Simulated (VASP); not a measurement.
## CdO (Monteponite): relaxed cell and zone-centre modes

What lattice and vibrations does CdO (Monteponite) have at one level of theory? The starting structure is a measured crystal structure from the Crystallography Open Database. All runs use LDA.

Calculated with VASP 6.6.1; Kohn-Sham DFT with plane waves and PAW; LDA.

## (1) Starting point

It takes space group Fm-3m (No. 225, cubic). Conventional cell: a = 4.695 Å, b = 4.695 Å, c = 4.695 Å, α = 90.00°, β = 90.00°, γ = 90.00°. Nearest to Cd lie 6 O at 2.35 Å. Nearest to O lie 6 Cd at 2.35 Å. Farther neighbours and most contacts between anions are not listed.

As a file:

```xyz
2
Lattice="0.0000 2.3476 2.3476 2.3476 0.0000 2.3476 2.3476 2.3476 0.0000" Properties=species:S:1:pos:R:3 pbc="T T T"
Cd    0.0000    0.0000    0.0000
O     2.3476    2.3476    2.3476
```

## (2) Relaxation

This run starts from the cell of an earlier relaxation, which isn't shown; the restart sets up the plane waves anew.

Contents of INCAR:

```
SYSTEM = CdO
PREC = Accurate
ENCUT = 560
EDIFF = 1E-07
NELM = 100
ISMEAR = 0
SIGMA = 0.05
LREAL = .FALSE.
ALGO = Normal
GGA = CA
NBANDS = 15
LORBIT = 11
LWAVE = .FALSE.
LCHARG = .FALSE.
KPAR = 4
IBRION = 2
NSW = 50
ISIF = 3
EDIFFG = -0.002
```

Contents of POSCAR:

```
CdO
1.0
    0.0000000000      2.3267968877      2.3267968877
    2.3267968877      0.0000000000      2.3267968877
    2.3267968877      2.3267968877      0.0000000000
Cd O
1 1
Direct
    0.0000000000      0.0000000000      0.0000000000
    0.5000000000      0.5000000000      0.5000000000
```

Contents of KPOINTS:

```
Automatic mesh
0
Gamma
12 12 12
0 0 0
```

Potentials, in the order of the species: Cd and O (LDA family, release 64).

Run with:

```console
$ mpirun -np 4 vasp_std
```

Output:

```text
[banner, memory and clock lines left out]
running    4 mpi-ranks, on    1 nodes
 distrk:  each k-point on    1 cores,    4 groups
 distr:  one band on    1 cores,    1 groups

 POSCAR found type information on POSCAR CdO
 POSCAR found :  2 types and       2 ions
 LDA part: xc-table for (Slater(with rela. corr.)+CA(PZ))
 , standard interpolation
 POSCAR, INCAR and KPOINTS ok, starting setup
 FFT: planning ... GRIDC
 FFT: planning ... GRID_SOFT
 FFT: planning ... GRID
 WAVECAR not read
 entering main loop
       N       E                     dE             d eps       ncg     rms          rms(c)
DAV:   1     0.121277481820E+03    0.12128E+03   -0.10963E+04  2256   0.131E+03
DAV:   2    -0.726718513831E+01   -0.12854E+03   -0.11782E+03  2419   0.312E+02
DAV:   3    -0.110144347007E+02   -0.37472E+01   -0.37389E+01  2573   0.591E+01
DAV:   4    -0.110238885908E+02   -0.94539E-02   -0.94537E-02  2601   0.293E+00
DAV:   5    -0.110239162556E+02   -0.27665E-04   -0.27665E-04  2727   0.143E-01    0.109E+01
DAV:   6    -0.942200988417E+01    0.16019E+01   -0.46136E+00  2943   0.391E+01    0.978E+00
DAV:   7    -0.937244555106E+01    0.49564E-01   -0.66826E-01  2300   0.848E+00    0.515E+00
DAV:   8    -0.934527774332E+01    0.27168E-01   -0.12354E-01  2251   0.308E+00    0.700E-01
DAV:   9    -0.934093765089E+01    0.43401E-02   -0.88097E-03  2671   0.105E+00    0.125E-01
DAV:  10    -0.934091832198E+01    0.19329E-04   -0.86088E-04  2279   0.300E-01    0.483E-02
DAV:  11    -0.934092032457E+01   -0.20026E-05   -0.54412E-05  2601   0.881E-02    0.198E-02
DAV:  12    -0.934091764690E+01    0.26777E-05   -0.77403E-06  2351   0.347E-02    0.332E-03
DAV:  13    -0.934091765390E+01   -0.70052E-08   -0.49531E-07  2531   0.629E-03
   1 F= -.93409177E+01 E0= -.93408753E+01  d E =-.934092E+01
 curvature:   0.00 expect dE= 0.000E+00 dE for cont linesearch  0.000E+00
 trial: gam= 0.00000 g(F)=  0.467E-59 g(S)=  0.616E-06 ort = 0.000E+00 (trialstep = 0.100E+01)
 search vector abs. value=  0.616E-06
 reached required accuracy - stopping structural energy minimisation
```

Elapsed: 18 s, on 4 MPI ranks of AMD EPYC 7R13 (Zen 3), shared host; peak memory 0.52 GiB; 69 s of CPU time.

The logs omit lines about the potential files and the build; timing stands in the text.

Parts of OUTCAR (step 2):

```text
ion  position               nearest neighbor table
   1  0.000  0.000  0.000-   2 2.33   2 2.33   2 2.33   2 2.33   2 2.33   2 2.33
   2  0.500  0.500  0.500-   1 2.33   1 2.33   1 2.33   1 2.33   1 2.33   1 2.33

  LATTYP: Found a face centered cubic cell.
 ALAT       =     4.6535937754

 Subroutine GETGRP returns: Found 48 space group operations
 (whereof 48 operations were pure point group operations)

The static configuration has the point symmetry O_h .

 Found     72 irreducible k-points:

   k-points           NKPTS =     72   k-points in BZ     NKDIM =     72   number of bands    NBANDS=     15

   dimension x,y,z NGX =    28 NGY =   28 NGZ =   28
   dimension x,y,z NGXF=    56 NGYF=   56 NGZF=   56

   ENCUT  =  560.0 eV  41.16 Ry    6.42 a.u.   6.35  6.35  6.35*2*pi/ulx,y,z

   NELECT =      18.0000    total number of electrons

 k-points in reciprocal lattice and weights: Automatic mesh
   0.00000000  0.00000000  0.00000000       0.001
   0.08333333  0.00000000  0.00000000       0.005
   0.16666667  0.00000000  0.00000000       0.005
   0.25000000  0.00000000  0.00000000       0.005
   0.33333333  0.00000000  0.00000000       0.005
   0.41666667  0.00000000  0.00000000       0.005
   0.50000000  0.00000000  0.00000000       0.002
   0.08333333  0.08333333  0.00000000       0.003
   0.16666667  0.08333333  0.00000000       0.014
[...]
-0.33333333  0.50000000  0.16666667       0.007
  -0.25000000  0.50000000  0.25000000       0.003

 average (electrostatic) potential at core
       1 -38.2252       2 -72.9133

 E-fermi :   2.1285

 k-point     1 :       0.0000    0.0000    0.0000
  band No.  band energies     occupation
    ...
      6      -4.3419      2.00000
      7       0.5885      2.00000
      8       0.5885      2.00000
      9       0.5885      2.00000
     10       1.6241      2.00000
     11      16.9165      0.00000
     12      19.1524      0.00000
     13      19.1524      0.00000
     14      19.1524      0.00000
     15      20.3709      0.00000

 k-point     2 :       0.0833    0.0000    0.0000
  band No.  band energies     occupation
    ...
      5      -4.4000      2.00000
      6      -4.4000      2.00000
      7      -0.1096      2.00000
      8       0.6991      2.00000
      9       0.6991      2.00000
     10       2.4202      0.00000
     11      16.0282      0.00000
     12      18.5318      0.00000
     13      18.5318      0.00000
     14      18.5749      0.00000
    ...

 k-point     3 :       0.1667    0.0000    0.0000
  band No.  band energies     occupation
    ...
      5      -4.4371      2.00000
      6      -4.4371      2.00000
      7      -0.9575      2.00000
      8       0.9889      2.00000
      9       0.9889      2.00000
     10       3.5770      0.00000
     11      14.1401      0.00000
     12      17.2696      0.00000
     13      17.2696      0.00000
     14      18.5441      0.00000
    ...

  Total       -0.0029169     -0.0029169     -0.0029169     -0.0000000      0.0000000      0.0000000
  in kB       -0.1854934     -0.1854934     -0.1854934     -0.0000000      0.0000000      0.0000000
  external PRESSURE =      -0.1854934 kB  Pullay stress =       0.0000000 kB

  energy-cutoff  :      560.00
  volume of cell :       25.19
      direct lattice vectors                 reciprocal lattice vectors
     0.000000000  2.326796888  2.326796888    -0.214887686  0.214887686  0.214887686
     2.326796888  0.000000000  2.326796888     0.214887686 -0.214887686  0.214887686
     2.326796888  2.326796888  0.000000000     0.214887686  0.214887686 -0.214887686

 POSITION                                       TOTAL-FORCE (eV/Angst)
 -----------------------------------------------------------------------------------
      0.00000      0.00000      0.00000        -0.000000     -0.000000     -0.000000
      2.32680      2.32680      2.32680         0.000000      0.000000      0.000000
 -----------------------------------------------------------------------------------
    total drift:                                0.000000      0.000000      0.000000

  FREE ENERGIE OF THE ION-ELECTRON SYSTEM (eV)
  ---------------------------------------------------
  free  energy   TOTEN  =        -9.3409176539 eV

  energy  without entropy=       -9.3408328686  energy(sigma->0) =       -9.34087526

 reached required accuracy - stopping structural energy minimisation

 total charge
# of ion       s       p       d       tot
------------------------------------------
    1        0.351   0.278   9.650  10.279
    2        1.560   3.350   0.000   4.909
--------------------------------------------------
tot          1.911   3.627   9.650  15.188

[... 3 further parts left out ...]
```

CONTCAR:

```
CdO
   1.00000000000000
     0.0000000000000000    2.3267968877000000    2.3267968877000000
     2.3267968877000000    0.0000000000000000    2.3267968877000000
     2.3267968877000000    2.3267968877000000    0.0000000000000000
  Cd              O
     1     1
Direct
     0.0000000000000000    0.0000000000000000    0.0000000000000000
     0.5000000000000000    0.5000000000000000    0.5000000000000000
```

The run keeps the 48 symmetry operations of its start, so it cannot find a distortion of lower symmetry.

The relaxed cell holds 12.597 Å³ an atom, with a = 4.654 Å (-0.9 % against the database cell). Pressures at 0.985 and 1.015 times this volume, from two more relaxations that aren't shown, give a bulk modulus of 163.0 GPa.

## (3) Modes of the relaxed cell

Edit INCAR of step 2 so:

```diff
@@ -3,3 +3,3 @@
 ENCUT = 560
-EDIFF = 1E-07
+EDIFF = 1E-08
 NELM = 100
@@ -15,5 +15,3 @@
 KPAR = 4
-IBRION = 2
-NSW = 50
-ISIF = 3
-EDIFFG = -0.002
+IBRION = 8
+ISIF = 2
```

POSCAR is that of step 2.

Contents of KPOINTS:

```
Automatic mesh
0
Gamma
16 16 16
0 0 0
```

Run with:

```console
$ mpirun -np 4 vasp_std
```

Output:

```text
[... set-up lines as in an earlier step ...]
 entering main loop
       N       E                     dE             d eps       ncg     rms          rms(c)
DAV:   1     0.119540937273E+03    0.11954E+03   -0.11007E+04  4574   0.132E+03
DAV:   2    -0.733258837730E+01   -0.12687E+03   -0.11646E+03  4910   0.311E+02
DAV:   3    -0.110143599317E+02   -0.36818E+01   -0.36747E+01  5253   0.583E+01
DAV:   4    -0.110238968700E+02   -0.95369E-02   -0.95368E-02  5309   0.292E+00
[...]
DAV:  12    -0.934064578507E+01    0.25213E-05   -0.74727E-06  4739   0.338E-02    0.317E-03
DAV:  13    -0.934064579309E+01   -0.80174E-08   -0.45106E-07  5022   0.608E-03    0.120E-03
DAV:  14    -0.934064579128E+01    0.18097E-08   -0.10552E-08  3694   0.145E-03
   1 F= -.93406458E+01 E0= -.93405803E+01  d E =-.130974E-03
 Linear response reoptimize wavefunctions to high precision
DAV:   1    -0.934064579023E+01    0.10514E-08   -0.58702E-10  3316   0.256E-04
DAV:   2    -0.934064579021E+01    0.13415E-10   -0.32789E-11  2707   0.597E-05
 Linear response DOF=           2
 Linear response progress:
[...]
RMM:  10    -0.425412337547E+00    0.11917E-06   -0.54084E-09 17932   0.620E-05    0.764E-06
RMM:  11    -0.425412348928E+00   -0.11381E-07   -0.56811E-09 17692   0.404E-05    0.103E-06
RMM:  12    -0.425412350314E+00   -0.13864E-08   -0.39900E-09 14427   0.341E-05    0.128E-07
 first order change of Fermi-energy  -0.42586E-03
 force on displaced ion       1 direction 1 :  -3.901   0.000   0.000
 Linear response progress:
  Degree of freedom:   2/  2
       N       E                     dE             d eps       ncg     rms          rms(c)
RMM:   1    -0.353399121574E+00   -0.35340E+00    0.33495E-01 20591   0.360E+00
RMM:   2    -0.351288386754E+00    0.21107E-02   -0.21708E-03 15782   0.433E-01    0.945E-02
RMM:   3    -0.352123385010E+00   -0.83500E-03   -0.18932E-04 15601   0.952E-02    0.512E-02
RMM:   4    -0.353193499661E+00   -0.10701E-02   -0.16871E-04 15532   0.892E-02    0.127E-02
[...]
RMM:   9    -0.353182209899E+00    0.27325E-06   -0.73724E-09 17356   0.772E-05    0.146E-05
RMM:  10    -0.353182105714E+00    0.10419E-06   -0.83673E-09 16555   0.367E-05    0.394E-06
RMM:  11    -0.353182112005E+00   -0.62914E-08   -0.89036E-09 14173   0.283E-05    0.603E-07
 first order change of Fermi-energy   0.17044E-02
 force on displaced ion       2 direction 1 :  -3.883   0.000   0.000
 Linear response finished
```

The job ended after 4 min (4 MPI ranks; peak memory 1.6 GiB; 16 min of CPU time).

OUTCAR, selected parts (step 3):

```text
  Total       -0.0006432     -0.0006432     -0.0006432      0.0000000      0.0000000      0.0000000
  in kB       -0.0409025     -0.0409025     -0.0409025      0.0000000      0.0000000      0.0000000
  external PRESSURE =      -0.0409025 kB  Pullay stress =       0.0000000 kB

 POSITION                                       TOTAL-FORCE (eV/Angst)
 -----------------------------------------------------------------------------------
      0.00000      0.00000      0.00000         0.000000     -0.000000      0.000000
      2.32680      2.32680      2.32680        -0.000000      0.000000     -0.000000
 -----------------------------------------------------------------------------------
    total drift:                                0.000000      0.000000      0.000000

[... 1 part as in an earlier step ...]

[... 1 further part left out ...]
```

The zone-centre modes at 12.597 Å³ an atom are T1u 274.6 cm⁻¹.

(Part 1 of 2 ends here.)

[Lines on the potential files, build, host, timing and source positions are cut from VASP's logs without a mark.]

[Logs are printed without paths, hosts, clocks, repeated set-up lines and the standing remarks that a program may print on its own settings, such as how far it seeks lower states.]

[Hosts, paths, dates, database ids (printed as entryN), source tags and the programs' standing remarks are cut or masked in the printed files.]
